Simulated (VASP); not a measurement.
# Sr2CdPt2 (Immm) in VASP: single point with PBE

Aim: the single point of Sr2CdPt2 with PBE.

Everything below comes from runs of VASP 6.6.1. Logs are shortened: lines on timing, memory, paths and dates and some standing lists are left out, and cuts for length are marked.

### 1 Starting point

It takes space group Immm (No. 71, orthorhombic). Conventional cell: a = 4.599 Å, b = 5.986 Å, c = 9.266 Å, α = 90.00°, β = 90.00°, γ = 90.00°. Around Pt (site symmetry m2m) lie 1 Pt at 2.76 Å and 2 Cd at 2.81 Å. Around Cd (site symmetry mmm) lie 4 Pt at 2.81 Å. Sr (site symmetry mm2) has 6 Pt at 3.21 to 3.26 Å and 4 Cd at 3.52 to 3.61 Å as nearest neighbours.

### 2 Single point, PBE

INCAR reads:

```
PREC     = Accurate       # precision mode
ENCUT    = 520            # plane-wave cutoff, eV
EDIFF    = 1E-6           # SCF threshold, eV
ISMEAR   = -1             # smearing method
SIGMA    = 0.1            # smearing width, eV
LREAL    = F              # projectors in reciprocal space
LASPH    = T              # aspherical terms in the spheres
NELM     = 100            # most SCF steps
ALGO     = Fast           # electronic algorithm
ISIF     = 2              # what is computed and relaxed
LWAVE    = F              # write WAVECAR
LCHARG   = F              # write CHGCAR
GGA      = PE             # functional
NBANDS   = 34             # bands
```

KPOINTS reads:

```
Automatic mesh
0
Gamma
  8 8 8
```

POSCAR reads:

```
Sr2CdPt2
1.0
   -2.2993540000      2.9930030000      4.6331010000
    4.5987090000      0.0000000000      0.0000000000
    2.2993540000      2.9930030000     -4.6331010000
Pt Cd Sr
2 1 2
Direct
    0.7303400000      0.5000000000      0.7303400000
    0.2696600000      0.5000000000      0.2696600000
    0.0000000000      0.0000000000      0.0000000000
    0.6999500000      0.1999500000      0.3000500000
    0.3000500000      0.8000500000      0.6999500000
```

Potentials or basis: VASP PAW PBE potentials, release 64 (Pt, Cd, Sr_sv).

Launch:

```sh
$ cat potpaw_PBE.64/Pt/POTCAR potpaw_PBE.64/Cd/POTCAR potpaw_PBE.64/Sr_sv/POTCAR > POTCAR
$ mpirun -np 1 vasp_std > vasp.out
```

OUTCAR:

```text
PREC = Accurate
   ENCUT = 520
   EDIFF = 1E-6
   ISMEAR = -1
   LREAL = F
   LASPH = T
   NELM = 100
   ISIF = 2
   GGA = PE

 ion  position               nearest neighbor table
   1  0.730  0.500  0.730-   2 2.76   3 2.81   3 2.81   4 3.21   5 3.21   2 3.23   5 3.26   4 3.26
                             4 3.26   5 3.26
   2  0.270  0.500  0.270-   1 2.76   3 2.81   3 2.81   5 3.21   4 3.21   1 3.23   4 3.26   5 3.26
                             4 3.26   5 3.26
   3  0.000  0.000  0.000-   1 2.81   2 2.81   1 2.81   2 2.81   4 3.52   4 3.52   5 3.52   5 3.52
                             4 3.61   5 3.61   4 3.61   5 3.61
   4  0.700  0.200  0.300-   2 3.21   1 3.21   2 3.26   1 3.26   1 3.26   2 3.26   3 3.52   3 3.52
                             3 3.61   3 3.61   5 3.71   5 3.89   5 3.89   5 3.89   5 3.89
   5  0.300  0.800  0.700-   2 3.21   1 3.21   2 3.26   1 3.26   1 3.26   2 3.26   3 3.52   3 3.52
                             3 3.61   3 3.61   4 3.71   4 3.89   4 3.89   4 3.89   4 3.89

  LATTYP: Found a body centered orthorhombic cell.
 ALAT       =     4.5987090000
 B/A-ratio  =     1.3016709690
 C/A-ratio  =     2.0149572413

  Lattice vectors:

 A1 = (  -2.2993540000,   2.9930030000,   4.6331010000)
 A2 = (   2.2993550000,  -2.9930030000,   4.6331010000)
 A3 = (   2.2993540000,   2.9930030000,  -4.6331010000)

Analysis of symmetry for initial positions (statically):
=====================================================================
 Subroutine PRICEL returns:
 Original cell was already a primitive cell.

 Routine SETGRP: Setting up the symmetry group for a
 body centered orthorhombic supercell.

 Subroutine GETGRP returns: Found  8 space group operations
 (whereof  8 operations were pure point group operations)
 out of a pool of  8 trial point group operations.

The static configuration has the point symmetry D_2h.

Analysis of symmetry for dynamics (positions and initial velocities):
=====================================================================
 Subroutine PRICEL returns:
 Original cell was already a primitive cell.

 Routine SETGRP: Setting up the symmetry group for a
 body centered orthorhombic supercell.

 Subroutine GETGRP returns: Found  8 space group operations
 (whereof  8 operations were pure point group operations)
 out of a pool of  8 trial point group operations.

The dynamic configuration has the point symmetry D_2h.

 Subroutine INISYM returns: Found  8 space group operations
 (whereof  8 operations are pure point group operations),
 and found     1 'primitive' translations

[... 100 lines left out ...]
   EDIFF  = 0.1E-05   stopping-criterion for ELM
   LREAL  =      F    real-space projection
   EDIFFG = 0.1E-04   stopping-criterion for IOM
   NSW    =      0    number of steps for IOM
   IBRION =     -1    ionic relax: 0-MD 1-quasi-New 2-CG
   NFREE  =      0    steps in history (QN), initial steepest desc. (CG)
   ISIF   =      2    stress and relaxation
   ISYM   =      2    0-nonsym 1-usesym 2-fastsym
   POTIM  = 0.5000    time-step for ionic-motion
   TEBEG  =    0.0;   TEEND  =   0.0 temperature during run
   PSTRESS=    0.0 pullay stress
   NELECT =      52.0000    total number of electrons
   NUPDOWN=      -1.0000    fix difference up-down
   EMIN   =  10.00;   EMAX   =-10.00  energy-range for DOS
   EFERMI =   0.00;   METHOD = LEGACY
   ISMEAR =    -1;   SIGMA  =   0.10  broadening in eV -4-tet -1-fermi 0-gaus
   EFERMI_NEDOS =   21; number of points for ismear=-14 and -15
   IALGO  =     68    algorithm
   IMIX   =      4    mixing-type and parameters
     AMIX     =   0.40;   BMIX     =  1.00
     AMIX_MAG =   1.60;   BMIX_MAG =  1.00
  volume/ion in A,a.u.               =      25.51       172.14
  Fermi-wavevector in a.u.,A,eV,Ry     =   1.213932  2.293999 20.049963  1.473631
  Thomas-Fermi vector in A             =   2.349368
   LORBIT       =      0    0 simple, 1 ext, 2 COOP (PROOUT), +10 PAW based schemes
   GGA     = PE    functional components
   LHFCALC =     F    Hartree Fock is set to
   AEXX    =    0.0000 exact exchange contribution
   IVDW    =     0    specifies the selected vdW correction
   LEPSILON=     F    determine dielectric tensor
   LRPA    =     F    only Hartree local field effects (RPA)
 non-spin polarized calculation
 RMM-DIIS sequential band-by-band and
  energy-cutoff  :      520.00
  volume of cell :      127.54
 maximum number of plane-waves:      3458
 NGX is ok and might be reduce to    48
   NGX = 23   NGY = 17   NGZ = 23

 number of electron      52.0000001 magnetization

 Free energy of the ion-electron system (eV)
  ---------------------------------------------------
  ext. energy  EPLUGINS =         0.00000000
  ---------------------------------------------------
  free energy    TOTEN  =       -19.93094087 eV

  energy without entropy =      -19.85707654  energy(sigma->0) =      -19.89400871

 E-fermi :   4.4519     XC(G=0): -10.1391

 val. band max:        4.4432172310   @ k =   0.5000  -0.2500   0.1250
 cond. band min:       4.4680163865   @ k =  -0.2500  -0.2500   0.1250
 fundamental gap:      0.0247991555
 Fermi energy:         4.4518705371

 k-point     1 :       0.0000    0.0000    0.0000
  band No.  band energies     occupation
      1     -30.8988      2.00000
      2     -30.8485      2.00000
      3     -13.1559      2.00000
      4     -12.9977      2.00000
      5     -12.9886      2.00000
      6     -12.8784      2.00000
[... 877 lines left out ...]
     33       8.7526      0.00000
     34       9.2831      0.00000

 [... further k-points ...]
[... 5 lines left out ...]
  --------------------------------------------------------------------------------------
  -------------------------------------------------------------------------------------
  Total        0.3353134      0.1556299     -0.1296472      0.0000000      0.0000000     -0.0000000
  in kB        4.2122745      1.9550545     -1.6286537      0.0000000      0.0000000     -0.0000002
  external PRESSURE =       1.5128918 kB  Pullay stress =       0.0000000 kB

 VOLUME and BASIS-vectors are now :
 -----------------------------------------------------------------------------
  energy-cutoff  :      520.00
  volume of cell :      127.54
      direct lattice vectors                 reciprocal lattice vectors
    -2.299354000  2.993003000  4.633101000     0.000000000  0.167056298  0.107919081
     4.598709000  0.000000000  0.000000000     0.217452333  0.000000000  0.107919057
     2.299354000  2.993003000 -4.633101000     0.000000000  0.167056298 -0.107919081

 POSITION                                       TOTAL-FORCE (eV/Angst)
 -----------------------------------------------------------------------------------
      2.29935      4.37182      0.00000         0.000000     -0.188423      0.000000
      2.29935      1.61419      0.00000         0.000000      0.188423      0.000000
      0.00000      0.00000      0.00000        -0.000000     -0.000000      0.000000
      0.00000      2.99300      1.85278        -0.000000     -0.000000     -0.013448
      4.59871      2.99300     -1.85278         0.000000     -0.000000      0.013448
 -----------------------------------------------------------------------------------
    total drift:                                0.000000      0.000000     -0.000000

  FREE ENERGIE OF THE ION-ELECTRON SYSTEM (eV)
  ---------------------------------------------------
  free  energy   TOTEN  =       -19.9309408740 eV

  energy  without entropy=      -19.8570765400  energy(sigma->0) =      -19.89400871
```

OSZICAR:

```text
N       E                     dE             d eps       ncg     rms          rms(c)
DAV:   1     0.345712342039E+03    0.34571E+03   -0.26059E+04  6476   0.144E+03
DAV:   2     0.785077359443E+00   -0.34493E+03   -0.33098E+03  7250   0.342E+02
DAV:   3    -0.198303125102E+02   -0.20615E+02   -0.20314E+02  9498   0.717E+01
DAV:   4    -0.207646008266E+02   -0.93429E+00   -0.93198E+00  8936   0.117E+01
DAV:   5    -0.207910341155E+02   -0.26433E-01   -0.26429E-01  8678   0.159E+00    0.294E+01
RMM:   6    -0.200788700640E+02    0.71216E+00   -0.20545E+00  6705   0.734E+00    0.151E+01
RMM:   7    -0.199565240871E+02    0.12235E+00   -0.63220E-01  6945   0.314E+00    0.464E+00
RMM:   8    -0.199310013042E+02    0.25523E-01   -0.21316E-01  7744   0.239E+00    0.651E-01
RMM:   9    -0.199304162868E+02    0.58502E-03   -0.28485E-02  8666   0.646E-01    0.385E-01
RMM:  10    -0.199306352745E+02   -0.21899E-03   -0.65097E-03  9533   0.290E-01    0.204E-01
RMM:  11    -0.199308557895E+02   -0.22052E-03   -0.20923E-03 11267   0.148E-01    0.623E-02
RMM:  12    -0.199309057006E+02   -0.49911E-04   -0.54952E-04 11609   0.742E-02    0.278E-02
RMM:  13    -0.199309271493E+02   -0.21449E-04   -0.21568E-04 11558   0.438E-02    0.238E-02
RMM:  14    -0.199309345063E+02   -0.73570E-05   -0.88584E-05 10904   0.301E-02    0.134E-02
RMM:  15    -0.199309379904E+02   -0.34841E-05   -0.39895E-05  9858   0.179E-02    0.239E-03
RMM:  16    -0.199309400074E+02   -0.20169E-05   -0.19628E-05  8903   0.115E-02    0.242E-03
RMM:  17    -0.199309408740E+02   -0.86668E-06   -0.62869E-06  7284   0.739E-03
   1 F= -.19930941E+02 E0= -.19894009E+02  d E =-.738643E-01
```

stdout:

```text
POSCAR found type information on POSCAR PtCdSr
 POSCAR found :  3 types and       5 ions
 scaLAPACK will be used
 LDA part: xc-table for (Slater+PW92), standard interpolation
 POSCAR, INCAR and KPOINTS ok, starting setup
 FFT: planning ... GRIDC
 FFT: planning ... GRID_SOFT
 FFT: planning ... GRID
 WAVECAR not read
 entering main loop
WARNING in EDDRMM: call to ZHEGV failed, returncode =   6  3     14
WARNING in EDDRMM: call to ZHEGV failed, returncode =   6  3     10
WARNING in EDDRMM: call to ZHEGV failed, returncode =   6  3     10
WARNING in EDDRMM: call to ZHEGV failed, returncode =   6  3     26
WARNING in EDDRMM: call to ZHEGV failed, returncode =   8  4     32
```

Wall time 4.1 min (1 thread of Intel Xeon 6975P-C (Granite Rapids), shared host); peak memory 0.57 GiB.

What came out:

| Item | Value |
| --- | --- |
| Free energy | -19.9309 eV |
| Pressure | 0.2 GPa |
| Largest force | 0.188 eV/Å |
| Band gap on the k mesh | none (metal or under the smearing width) |

Forces on the atoms (eV/Å):
```
Pt   0.000 -0.188  0.000
Pt   0.000  0.188  0.000
Cd   0.000  0.000  0.000
Sr   0.000  0.000 -0.013
Sr   0.000  0.000  0.013
```

Stress tensor (GPa, compression positive):
```
 0.42  0.00  0.00
 0.00  0.20  0.00
 0.00  0.00 -0.16
```
